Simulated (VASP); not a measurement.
Write the native input for VASP 6.6.1 that does the following.

- Task: single point
- Functional: PBE
- Potentials or basis: VASP PAW PBE potentials, release 64 (Cr_pv, Te)
- Cutoff: 520 eV
- k mesh: 6 × 6 × 4
- Occupations: gaussian, width 0.05 eV
- Spin: collinear spin, typed start
- Starting moments: [4.0, 4.0, 0.0, 0.0] μB
- Hubbard terms: Cr d U = 3.7 eV
- Dipole correction: no
- Further INCAR settings: ALGO = Fast; EDIFF = 1e-06; NBANDS = 30

The structure of CrTe lies in POSCAR:

```
CrTe
1.0
    3.9810000000      0.0000000000      0.0000000000
   -1.9905000000      3.4476471325      0.0000000000
    0.0000000000      0.0000000000      6.2110000000
Cr Te
2 2
Direct
    0.0000000000      0.0000000000      0.0000000000
    0.0000000000      0.0000000000      0.5000000000
    0.3333333333      0.6666666667      0.2500000000
    0.6666666667      0.3333333333      0.7500000000
```

One way to write it, as run:

INCAR

```
ALGO = Fast
EDIFF = 1E-6
ENCUT = 520
GGA = PE
ISIF = 2
ISMEAR = 0
ISPIN = 2
LASPH = T
LCHARG = F
LDAU = T
LDAUJ = 0 0
LDAUL = 2 -1
LDAUPRINT = 1
LDAUTYPE = 2
LDAUU = 3.7 0
LMAXMIX = 4
LORBIT = 11
LREAL = F
LWAVE = F
MAGMOM = 4 4 0 0
NBANDS = 30
NELM = 150
PREC = Accurate
SIGMA = 0.05
```

KPOINTS

```
k-points
0
Gamma
  6 6 4
```

Potentials or basis: VASP PAW PBE potentials, release 64 (Cr_pv, Te).

Launch:

```console
$ cat potpaw_PBE.64/Cr_pv/POTCAR potpaw_PBE.64/Te/POTCAR > POTCAR
$ mpirun -np 1 vasp_std > vasp.out
```

It gave:

```yaml
Pressure: 12.1 GPa
Band_gap_on_the_k_mesh: none (metal or under the smearing width)
Net_moment: 8.00 μB per cell
Site_moments: Cr +3.93; Te -0.20 μB
Valence_electrons_inside_the_program's_atomic_spheres: Cr 10.67; Te 3.51
```

Caveat: the U is typed as a test and isn't derived for this compound.

Run time: 3.4 min on 1 thread of Intel(R) Xeon(R) Platinum 8175M CPU @ 2.50GHz (Skylake/Cascade Lake), on a shared host, peak memory 0.27 GiB.
